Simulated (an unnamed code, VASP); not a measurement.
# Li2Se in two plane-wave programs, part 2 of 3

One calculation is typed for both programs; each brings its own data sets. How far apart do they land? The cell is taken from a series of runs on this material, whose earlier steps may have relaxed, scaled, displaced or heated it; both programs get it as it stands.

VASP 6.6.1 and the unnamed code.

So far: Set-up; the unnamed code: zone-centre phonons, LDA.

### 3. VASP: zone-centre phonons, LDA

Level of this step: LDA; plane waves and PAW (Li_sv, Se) (VASP).

The same cell, functional (in two slightly different forms) and mesh now go to VASP, with its own data sets.

Lines of VASP's logs that name or quote its potential files are left out.

File INCAR:

```
SYSTEM = Li2Se
PREC = Accurate
ENCUT = 750
EDIFF = 1E-08
NELM = 120
ISMEAR = 0
SIGMA = 0.01
LREAL = .FALSE.
ALGO = Normal
GGA = CA
NBANDS = 12
LORBIT = 11
LWAVE = .FALSE.
LCHARG = .FALSE.
ISIF = 2
IBRION = 8
LEPSILON = .TRUE.
LASPH = .TRUE.
GGA_COMPAT = .FALSE.
EFERMI = MIDGAP
KPAR = 2
```

File POSCAR:

```
Li2Se
1.0
   -2.9188086820      0.0000000000      2.9188086820
    0.0000000000      2.9188086820      2.9188086820
   -2.9188086820      2.9188086820      0.0000000000
Li Se
2 1
Direct
    0.7500000000      0.7500000000      0.7500000000
    0.2500000000      0.2500000000      0.2500000000
    0.0000000000      0.0000000000      0.0000000000
```

File KPOINTS:

```
Automatic mesh
0
Gamma
8 8 8
0 0 0
```

PAW data sets: Li_sv and Se (LDA family, release 64).

On the command line:

```sh
$ mpirun -np 2 vasp_std
```

The log of the run:

```text
[banner, memory and clock lines left out]
running    2 mpi-ranks, on    1 nodes
 distrk:  each k-point on    1 cores,    2 groups
 distr:  one band on    1 cores,    1 groups

 POSCAR found type information on POSCAR LiSe
 POSCAR found :  2 types and       3 ions
 LDA part: xc-table for (Slater(with rela. corr.)+CA(PZ))
 , standard interpolation
 POSCAR, INCAR and KPOINTS ok, starting setup
 FFT: planning ... GRIDC
 FFT: planning ... GRID_SOFT
 FFT: planning ... GRID
 WAVECAR not read
 entering main loop
       N       E                     dE             d eps       ncg     rms          rms(c)
DAV:   1     0.523778625743E+02    0.52378E+02   -0.65061E+03   696   0.124E+03
DAV:   2    -0.462938463932E+01   -0.57007E+02   -0.54428E+02   812   0.238E+02
DAV:   3    -0.122487283589E+02   -0.76193E+01   -0.75781E+01  1292   0.531E+01
DAV:   4    -0.124036373099E+02   -0.15491E+00   -0.15479E+00   948   0.107E+01
DAV:   5    -0.124069505918E+02   -0.33133E-02   -0.33131E-02  1068   0.124E+00    0.287E+00
DAV:   6    -0.122121839278E+02    0.19477E+00   -0.24053E-01   784   0.202E+00    0.175E+00
DAV:   7    -0.121791198647E+02    0.33064E-01   -0.10581E-01   940   0.143E+00    0.724E-01
DAV:   8    -0.121786957982E+02    0.42407E-03   -0.14473E-02   936   0.743E-01    0.254E-01
DAV:   9    -0.121785393350E+02    0.15646E-03   -0.47196E-04   944   0.124E-01    0.151E-01
DAV:  10    -0.121785721176E+02   -0.32783E-04   -0.12552E-04   748   0.716E-02    0.603E-02
DAV:  11    -0.121785711504E+02    0.96717E-06   -0.14428E-05   972   0.289E-02    0.271E-02
DAV:  12    -0.121785705977E+02    0.55273E-06   -0.18500E-06   864   0.832E-03    0.715E-03
DAV:  13    -0.121785707307E+02   -0.13300E-06   -0.41258E-07   984   0.384E-03    0.123E-03
DAV:  14    -0.121785707206E+02    0.10134E-07   -0.18860E-08   784   0.115E-03    0.116E-03
DAV:  15    -0.121785707046E+02    0.15908E-07   -0.26493E-08   812   0.101E-03    0.208E-04
DAV:  16    -0.121785707048E+02   -0.10721E-09   -0.29377E-09   428   0.452E-04
   1 F= -.12178571E+02 E0= -.12178571E+02  d E =0.000000E+00
 Linear response reoptimize wavefunctions to high precision
DAV:   1    -0.121785707048E+02   -0.21714E-10   -0.34363E-10   528   0.172E-04
 Linear response G [H, r] |phi>, progress :
  Direction:   1
       N       E                     dE             d eps       ncg     rms
RMM:   1    -0.248585369680E+02   -0.24859E+02    0.14195E+03   846   0.390E+02
RMM:   2    -0.465536606341E+02   -0.21695E+02   -0.22211E+01  1537   0.309E+01
RMM:   3    -0.472370906695E+02   -0.68343E+00   -0.32880E+00  1665   0.106E+01
RMM:   4    -0.473319738669E+02   -0.94883E-01   -0.47118E-01  1732   0.410E+00
RMM:   5    -0.473429933040E+02   -0.11019E-01   -0.65939E-02  1769   0.109E+00
RMM:   6    -0.473441279207E+02   -0.11346E-02   -0.11675E-02  1805   0.414E-01
RMM:   7    -0.473446501741E+02   -0.52225E-03   -0.55217E-03  1807   0.159E-01
RMM:   8    -0.473444926630E+02    0.15751E-03   -0.22580E-02  1788   0.704E-02
RMM:   9    -0.473444182893E+02    0.74374E-04   -0.64566E-03  1823   0.318E-02
RMM:  10    -0.473445223227E+02   -0.10403E-03   -0.52056E-03  1799   0.163E-02
RMM:  11    -0.473445256291E+02   -0.33064E-05   -0.14675E-03  1785   0.852E-03
RMM:  12    -0.473445306956E+02   -0.50665E-05   -0.97032E-04  1714   0.465E-03
RMM:  13    -0.473445264253E+02    0.42703E-05   -0.15037E-04  1579   0.262E-03
RMM:  14    -0.473445286529E+02   -0.22276E-05   -0.17995E-04  1506   0.150E-03
[...]
RMM:  20    -0.473445272474E+02   -0.34060E-07   -0.17373E-05  1125   0.120E-04
RMM:  21    -0.473445272908E+02   -0.43412E-07    0.42979E-06  1084   0.974E-05
RMM:  22    -0.473445272710E+02    0.19756E-07   -0.88923E-06  1048   0.838E-05
RMM:  23    -0.473445272794E+02   -0.84126E-08    0.16914E-06  1005   0.762E-05
RMM:  24    -0.473445272813E+02   -0.18532E-08   -0.42100E-06   976   0.716E-05
RMM:  25    -0.473445272814E+02   -0.11565E-09    0.88631E-07   936   0.688E-05
RMM:  26    -0.473445272801E+02    0.13091E-08   -0.21635E-06   913   0.678E-05
RMM:  27    -0.473445272804E+02   -0.28353E-09    0.23058E-07   893   0.670E-05
 Linear response G [H, r] |phi>, progress :
  Direction:   2
       N       E                     dE             d eps       ncg     rms
RMM:   1    -0.254756876150E+02   -0.25476E+02    0.13668E+03   853   0.386E+02
RMM:   2    -0.452115820907E+02   -0.19736E+02   -0.21650E+01  1546   0.312E+01
RMM:   3    -0.458934971111E+02   -0.68192E+00   -0.30618E+00  1681   0.107E+01
RMM:   4    -0.460130145946E+02   -0.11952E+00   -0.54143E-01  1753   0.433E+00
[...]
RMM:   2    -0.539291724958E+00   -0.81731E-01   -0.12024E-01  3126   0.145E+00    0.125E+00
RMM:   3    -0.497750045693E+00    0.41542E-01   -0.77441E-02  3026   0.116E+00    0.635E-01
RMM:   4    -0.512571720641E+00   -0.14822E-01   -0.47208E-02  3068   0.928E-01    0.157E-01
RMM:   5    -0.526073594426E+00   -0.13502E-01   -0.10402E-02  3355   0.420E-01    0.265E-02
RMM:   6    -0.526459228190E+00   -0.38563E-03   -0.32550E-03  3411   0.170E-01    0.123E-02
RMM:   7    -0.526990366049E+00   -0.53114E-03   -0.17515E-03  3454   0.815E-02    0.680E-03
RMM:   8    -0.526976839907E+00    0.13526E-04   -0.91205E-04  3345   0.430E-02    0.460E-03
RMM:   9    -0.527037425973E+00   -0.60586E-04   -0.34910E-04  3470   0.222E-02    0.115E-03
[...]
RMM:  13    -0.527049288001E+00   -0.47305E-05   -0.16858E-04  3302   0.192E-03    0.392E-04
RMM:  14    -0.527050442939E+00   -0.11549E-05   -0.75876E-05  3390   0.124E-03    0.285E-04
RMM:  15    -0.527050405800E+00    0.37139E-07   -0.32086E-05  3251   0.688E-04    0.266E-04
RMM:  16    -0.527051312702E+00   -0.90690E-06   -0.21662E-05  3112   0.481E-04    0.277E-04
RMM:  17    -0.527052378035E+00   -0.10653E-05   -0.10138E-05  3114   0.366E-04    0.281E-04
 change of polarisation eV/A/(eV/A) component  2 :    -0.284     0.953     0.083
 dielectric tensor                  component  2 :    -1.034     4.466     0.302
 Linear response to external field, progress :
  Direction:   3
       N       E                     dE             d eps       ncg     rms          rms(c)
RMM:   1    -0.457544169098E+00   -0.45754E+00   -0.11199E+00  2970   0.457E+00
RMM:   2    -0.539326447046E+00   -0.81782E-01   -0.12091E-01  3125   0.145E+00    0.125E+00
RMM:   3    -0.497793146131E+00    0.41533E-01   -0.77719E-02  3030   0.116E+00    0.635E-01
RMM:   4    -0.512594904257E+00   -0.14802E-01   -0.47318E-02  3070   0.928E-01    0.157E-01
RMM:   5    -0.526082421438E+00   -0.13488E-01   -0.10423E-02  3355   0.420E-01    0.265E-02
RMM:   6    -0.526462014272E+00   -0.37959E-03   -0.33375E-03  3416   0.170E-01    0.123E-02
RMM:   7    -0.526990510830E+00   -0.52850E-03   -0.18465E-03  3454   0.812E-02    0.678E-03
RMM:   8    -0.526977817111E+00    0.12694E-04   -0.88988E-04  3346   0.428E-02    0.460E-03
RMM:   9    -0.527038679093E+00   -0.60862E-04   -0.37890E-04  3470   0.220E-02    0.107E-03
RMM:  10    -0.527044012805E+00   -0.53337E-05   -0.65880E-04  3633   0.108E-02    0.497E-04
RMM:  11    -0.527046416227E+00   -0.24034E-05   -0.42300E-04  3677   0.546E-03    0.402E-04
RMM:  12    -0.527051420062E+00   -0.50038E-05   -0.14921E-04  3433   0.303E-03    0.344E-04
RMM:  13    -0.527053284253E+00   -0.18642E-05   -0.12940E-04  3406   0.177E-03    0.184E-04
RMM:  14    -0.527052231604E+00    0.10526E-05   -0.19148E-05  3333   0.102E-03    0.120E-04
RMM:  15    -0.527052281518E+00   -0.49914E-07   -0.47326E-05  2859   0.572E-04    0.706E-05
RMM:  16    -0.527052183290E+00    0.98228E-07   -0.37108E-06  2408   0.350E-04    0.802E-05
RMM:  17    -0.527052133575E+00    0.49715E-07   -0.15378E-05  2212   0.225E-04    0.361E-05
RMM:  18    -0.527052185664E+00   -0.52089E-07   -0.39684E-07  2203   0.152E-04    0.410E-05
RMM:  19    -0.527052258516E+00   -0.72853E-07   -0.55072E-06  2334   0.114E-04    0.200E-05
RMM:  20    -0.527052301388E+00   -0.42872E-07    0.26065E-07  1866   0.814E-05    0.169E-05
RMM:  21    -0.527052306276E+00   -0.48879E-08   -0.23554E-06  1757   0.667E-05    0.888E-06
 change of polarisation eV/A/(eV/A) component  3 :    -0.142     0.025     0.953
 dielectric tensor                  component  3 :    -0.517     0.092     4.466
 Linear response DOF=           2
 Linear response progress:
  Degree of freedom:   1/  2
       N       E                     dE             d eps       ncg     rms          rms(c)
RMM:   1    -0.171503273747E+00   -0.17150E+00    0.38510E+00  2823   0.242E+01
RMM:   2    -0.177108072613E+00   -0.56048E-02   -0.22702E-02  4189   0.130E+00    0.650E-02
RMM:   3    -0.177242068495E+00   -0.13400E-03   -0.40793E-03  5406   0.514E-01    0.322E-02
RMM:   4    -0.177225002039E+00    0.17066E-04   -0.74998E-04  5782   0.246E-01    0.374E-03
RMM:   5    -0.177238679398E+00   -0.13677E-04   -0.10735E-05  5862   0.555E-02    0.241E-03
RMM:   6    -0.177278556655E+00   -0.39877E-04   -0.12439E-05  5789   0.285E-02    0.512E-04
RMM:   7    -0.177281457501E+00   -0.29008E-05    0.10477E-05  6034   0.193E-02    0.254E-04
RMM:   8    -0.177289745804E+00   -0.82883E-05   -0.22395E-05  5790   0.155E-02    0.973E-05
RMM:   9    -0.177289678535E+00    0.67269E-07    0.53605E-07  5989   0.137E-02    0.620E-05
RMM:  10    -0.177291409316E+00   -0.17308E-05   -0.32628E-06  5988   0.126E-02    0.501E-05
RMM:  11    -0.177292795417E+00   -0.13861E-05    0.13618E-05  5505   0.117E-02    0.412E-05
RMM:  12    -0.177292869484E+00   -0.74067E-07    0.16175E-05  5633   0.110E-02    0.627E-05
RMM:  13    -0.177291177738E+00    0.16917E-05    0.27799E-05  5511   0.103E-02    0.151E-04
RMM:  14    -0.177292566624E+00   -0.13889E-05    0.31661E-05  5589   0.964E-03    0.157E-04
RMM:  15    -0.177292550624E+00    0.16001E-07    0.37857E-05  5923   0.905E-03    0.191E-04
RMM:  16    -0.177293372711E+00   -0.82209E-06    0.41573E-05  5441   0.857E-03    0.205E-04
RMM:  17    -0.177295051417E+00   -0.16787E-05    0.43270E-05  4983   0.815E-03    0.187E-04
 first order change of Fermi-energy   0.12437E+00
 force on displaced ion       1 direction 1 :  -2.800   0.000   0.000
 Born effective charge ion    1 direction 1 :   0.916   0.000   0.000
 Linear response progress:
  Degree of freedom:   2/  2
       N       E                     dE             d eps       ncg     rms          rms(c)
RMM:   1    -0.847333716111E-01   -0.84733E-01    0.65937E-02  3241   0.138E+00
RMM:   2    -0.858613571062E-01   -0.11280E-02   -0.23565E-03  3013   0.277E-01    0.743E-02
RMM:   3    -0.864004786729E-01   -0.53912E-03   -0.64461E-04  3123   0.110E-01    0.403E-02
RMM:   4    -0.870081166902E-01   -0.60764E-03   -0.19132E-04  3142   0.653E-02    0.122E-02
RMM:   5    -0.870660365829E-01   -0.57920E-04   -0.33408E-05  3342   0.259E-02    0.681E-03
RMM:   6    -0.870587803070E-01    0.72563E-05   -0.39913E-06  3366   0.943E-03    0.870E-04
RMM:   7    -0.870616190098E-01   -0.28387E-05   -0.15146E-06  3476   0.362E-03    0.215E-04
RMM:   8    -0.870612933766E-01    0.32563E-06    0.66308E-06  3528   0.164E-03    0.687E-05
RMM:   9    -0.870603600185E-01    0.93336E-06    0.30777E-06  3539   0.720E-04    0.829E-05
RMM:  10    -0.870603495612E-01    0.10457E-07    0.85974E-07  3637   0.357E-04    0.389E-05
RMM:  11    -0.870602984201E-01    0.51141E-07    0.11176E-07  3656   0.170E-04    0.197E-05
RMM:  12    -0.870603416201E-01   -0.43200E-07    0.30158E-07  3602   0.890E-05    0.177E-05
RMM:  13    -0.870603070425E-01    0.34578E-07    0.26366E-07  3448   0.467E-05    0.412E-06
RMM:  14    -0.870602974746E-01    0.95679E-08    0.35219E-08  3129   0.259E-05    0.537E-06
 first order change of Fermi-energy  -0.41369E-03
 force on displaced ion       3 direction 1 :  -4.081   0.000   0.000
 Born effective charge ion    3 direction 1 :  -1.835   0.000   0.000
 Born effective charges drift removed
 Linear response finished
```

(Continued in part 3 of 3.)

[Lines on the potential files, build, host, timing and source positions are cut from VASP's logs without a mark.]

[Logs are printed without paths, hosts, clocks, repeated set-up lines and the standing remarks that a program may print on its own settings, such as how far it seeks lower states.]

[Hosts, paths, dates, database ids (printed as entryN), source tags and the programs' standing remarks are cut or masked in the printed files.]

[VASP runs that did not converge can be left out without a line of their own.]
